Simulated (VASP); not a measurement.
# Settings for Ag: surface energy

Ag, slab, 8 atoms in the cell. PBE; PAW potentials Ag (PBE set). VASP 6.6.1.

Wanted: surface energy within 0.02 J/m²; top spacing change within 0.8 % of the bulk spacing; face levels within 0.05 eV.

Crystal: Ag, Fm-3m; Vacuum (Å): 12; k-point spacing in the plane (1/Å): 0.25; Face: (1 0 0).

Face levels: vacuum level at each face, counted from the Fermi level.

The series start from free planes on each face: 2; EDIFFG: -0.02; SCF threshold EDIFF (eV): 1e-6; ionic algorithm: IBRION 2; LREAL: .FALSE.; Cutoff ENCUT (eV): 320; atomic planes: 5. Each series keeps the choices made before it, and each single choice may use up half of a tolerance. Times cover all steps of a run.

## Free planes on each face

| Free planes on each face | Surface energy (J/m²) | Top spacing change (% of the bulk spacing) | Face levels, largest deviation (eV) | Time (s) |
|---|---|---|---|---|
| 1 | 0.830 | -0.29 | 0.030 | 74 |
| 2 | 0.825 | -0.80 | 0.000 | 107 |
| all (reference) | 0.825 | -0.80 | 0.000 | 104 |

Chosen: 2, the loosest value from which every tighter one stays within half of the tolerance.

## EDIFFG

| EDIFFG | Surface energy (J/m²) | Top spacing change (% of the bulk spacing) | Face levels, largest deviation (eV) | Time (s) |
|---|---|---|---|---|
| -0.1 | 0.827 | -1.42 | 0.031 | 78 |
| -0.05 | 0.827 | -1.42 | 0.031 | 80 |
| -0.02 | 0.825 | -0.80 | 0.000 | 107 |
| -0.005 (reference) | 0.825 | -0.80 | 0.000 | 108 |

Chosen: -0.02.

## SCF threshold EDIFF (eV)

| SCF threshold EDIFF (eV) | Surface energy (J/m²) | Top spacing change (% of the bulk spacing) | Face levels, largest deviation (eV) | Time (s) |
|---|---|---|---|---|
| 0.0001 | 0.826 | -1.28 | 0.027 | 84 |
| 1e-5 | 0.825 | -0.91 | 0.003 | 97 |
| 1e-6 | 0.825 | -0.80 | 0.002 | 107 |
| 1e-7 (reference) | 0.825 | -0.80 | 0.000 | 139 |

Chosen: 1e-5.

## Ionic algorithm

| Ionic algorithm | Surface energy (J/m²) | Top spacing change (% of the bulk spacing) | Face levels, largest deviation (eV) | Time (s) |
|---|---|---|---|---|
| IBRION 2 | 0.825 | -0.91 | 0.000 | 97 |
| IBRION 1 | 0.825 | -0.91 | 0.003 | 112 |
| IBRION 1, MAXMIX 40 | 0.825 | -0.84 | 0.005 | 97 |
| IBRION 2, POTIM 0.2 | 0.825 | -1.04 | 0.003 | 122 |
| IBRION 3 | 0.825 | -1.13 | 0.012 | 108 |

Chosen: IBRION 2; no other choice that stays within half of the tolerance saves 30 % of the time.

## LREAL

| LREAL | Surface energy (J/m²) | Top spacing change (% of the bulk spacing) | Face levels, largest deviation (eV) | Time (s) |
|---|---|---|---|---|
| .FALSE. | 0.825 | -0.91 | 0.000 | 97 |
| Auto | 0.825 | -0.92 | 0.000 | 137 |

Chosen: .FALSE..

## Cutoff ENCUT (eV)

| Cutoff ENCUT (eV) | Surface energy (J/m²) | Top spacing change (% of the bulk spacing) | Face levels, largest deviation (eV) | Time (s) |
|---|---|---|---|---|
| 250 | 0.824 | -0.54 | 0.010 | 75 |
| 290 | 0.825 | -0.88 | 0.001 | 80 |
| 320 | 0.825 | -0.91 | 0.000 | 97 |
| 380 (reference) | 0.825 | -0.92 | 0.000 | 109 |

Chosen: 250.

## Atomic planes

| Atomic planes | Surface energy (J/m²) | Top spacing change (% of the bulk spacing) | Face levels, largest deviation (eV) | Time (s) |
|---|---|---|---|---|
| 3 | 0.833 | -0.47 | 0.006 | 34 |
| 5 | 0.824 | -0.54 | 0.174 | 75 |
| 6 | 0.811 | -1.92 | 0.097 | 60 |
| 8 (reference) | 0.808 | -1.30 | 0.000 | 109 |

Chosen: 8; the next looser run is off by more than half of the tolerance, so convergence isn't shown beyond this value.

## All choices together

| Input | Surface energy (J/m²) | Top spacing change (% of the bulk spacing) | Face levels, largest deviation (eV) | Time (s) |
|---|---|---|---|---|
| program defaults, 7 A of vacuum, k spacing 0.5 1/A (naive) | 0.847 | -1.96 | 0.251 | 9.2 |
| chosen settings | 0.808 | -1.30 | 0.011 | 109 |
| reference settings throughout | 0.804 | -1.21 | 0.000 | 775 |

The chosen settings stay within the tolerance of the reference run, but the reference itself isn't shown to be converged in: atomic planes.

Values of the reference run: Face levels: 4.372, 4.372 eV.

## The input

INCAR.step1:
```
ALGO     = Normal         # electronic algorithm
EDIFF    = 1E-5           # SCF threshold, eV
ENCUT    = 250            # plane-wave cutoff, eV
GGA      = PE             # functional
ISMEAR   = 1              # smearing method
KPAR     = 4            
LASPH    = True           # aspherical terms in the spheres
LCHARG   = False          # write CHGCAR
LREAL    = False          # projectors in reciprocal space
LWAVE    = False          # write WAVECAR
NELM     = 120            # most SCF steps
PREC     = Accurate       # precision mode
SIGMA    = 0.1            # smearing width, eV
```

INCAR.step3, as INCAR.step1 but for:
```
+ AMIN = 0.01
+ DIPOL = 0.5 0.5 0.5
+ EDIFFG = -0.02
+ IBRION = 2
+ IDIPOL = 3
+ ISIF = 2
+ LDIPOL = True
+ LVACPOTAV = True
+ LVHAR = True
+ NSW = 80
```

KPOINTS.step1:
```
Automatic mesh
0
Gamma
  9 9 26
  0 0 0
```

KPOINTS.step2:
```
Automatic mesh
0
Gamma
  9 9 1
  0 0 0
```

POSCAR.step1:
```
Ag
1.0
    2.9249191972      0.0000000000      0.0000000000
    0.0000000000      2.9249191972      0.0000000000
    1.4624595987      1.4624595987      2.0682301988
Ag
1
Direct
    0.0000000000      0.0000000000      0.0000000000
```

POSCAR.step2:
```
Ag
1.0
    2.9249191972      0.0000000000      0.0000000000
    0.0000000000      2.9249191972      0.0000000000
    0.0000000000      0.0000000000     26.4776113927
Ag
8
Direct
    0.2500000000      0.2500000000      0.2266065436
    0.7500000000      0.7500000000      0.3047189597
    0.2500000000      0.2500000000      0.3828313758
    0.7500000001      0.7500000001      0.4609437920
    0.2500000001      0.2500000001      0.5390562080
    0.7500000001      0.7500000001      0.6171686242
    0.2500000001      0.2500000001      0.6952810403
    0.7500000001      0.7500000001      0.7733934564
```

POSCAR.step3:
```
Ag
1.0
    2.9249191972      0.0000000000      0.0000000000
    0.0000000000      2.9249191972      0.0000000000
    0.0000000000      0.0000000000     26.4776113927
Ag
8
Selective dynamics
Direct
    0.2500000000      0.2500000000      0.2266065436  T T T
    0.7500000000      0.7500000000      0.3047189597  T T T
    0.2500000000      0.2500000000      0.3828313758  F F F
    0.7500000001      0.7500000001      0.4609437920  F F F
    0.2500000001      0.2500000001      0.5390562080  F F F
    0.7500000001      0.7500000001      0.6171686242  F F F
    0.2500000001      0.2500000001      0.6952810403  T T T
    0.7500000001      0.7500000001      0.7733934564  T T T
```

Commands (each step's output is kept before the next begins):
```
cat potpaw_PBE.64/Ag/POTCAR > POTCAR
cp INCAR.step1 INCAR
cp KPOINTS.step1 KPOINTS
cp POSCAR.step1 POSCAR
mpirun -np 4 vasp_std > vasp.out
rm WAVECAR CHG
cp KPOINTS.step2 KPOINTS
cp POSCAR.step2 POSCAR
mpirun -np 4 vasp_std > vasp.out
rm WAVECAR CHG
cp INCAR.step3 INCAR
cp POSCAR.step3 POSCAR
mpirun -np 4 vasp_std > vasp.out
```

The chosen input took VASP 6.6.1 109 s on 4 cores (AMD EPYC 7R43 (Zen 3)), a shared host.

## An input that fails: tetrahedron smearing with too few k points

VASP's message: IBZKPT: tetrahedron method fails for NKPT<4. NKPT = 1.

k mesh: 9 × 9 × 1 becomes 1 × 1 × 1.

Changes against the starting input:
```
(step 2)
- KPAR = 4
(step 3)
- ISMEAR = 1
- KPAR = 4
- NSW = 80
+ ISMEAR = -5
+ NSW = 30
```
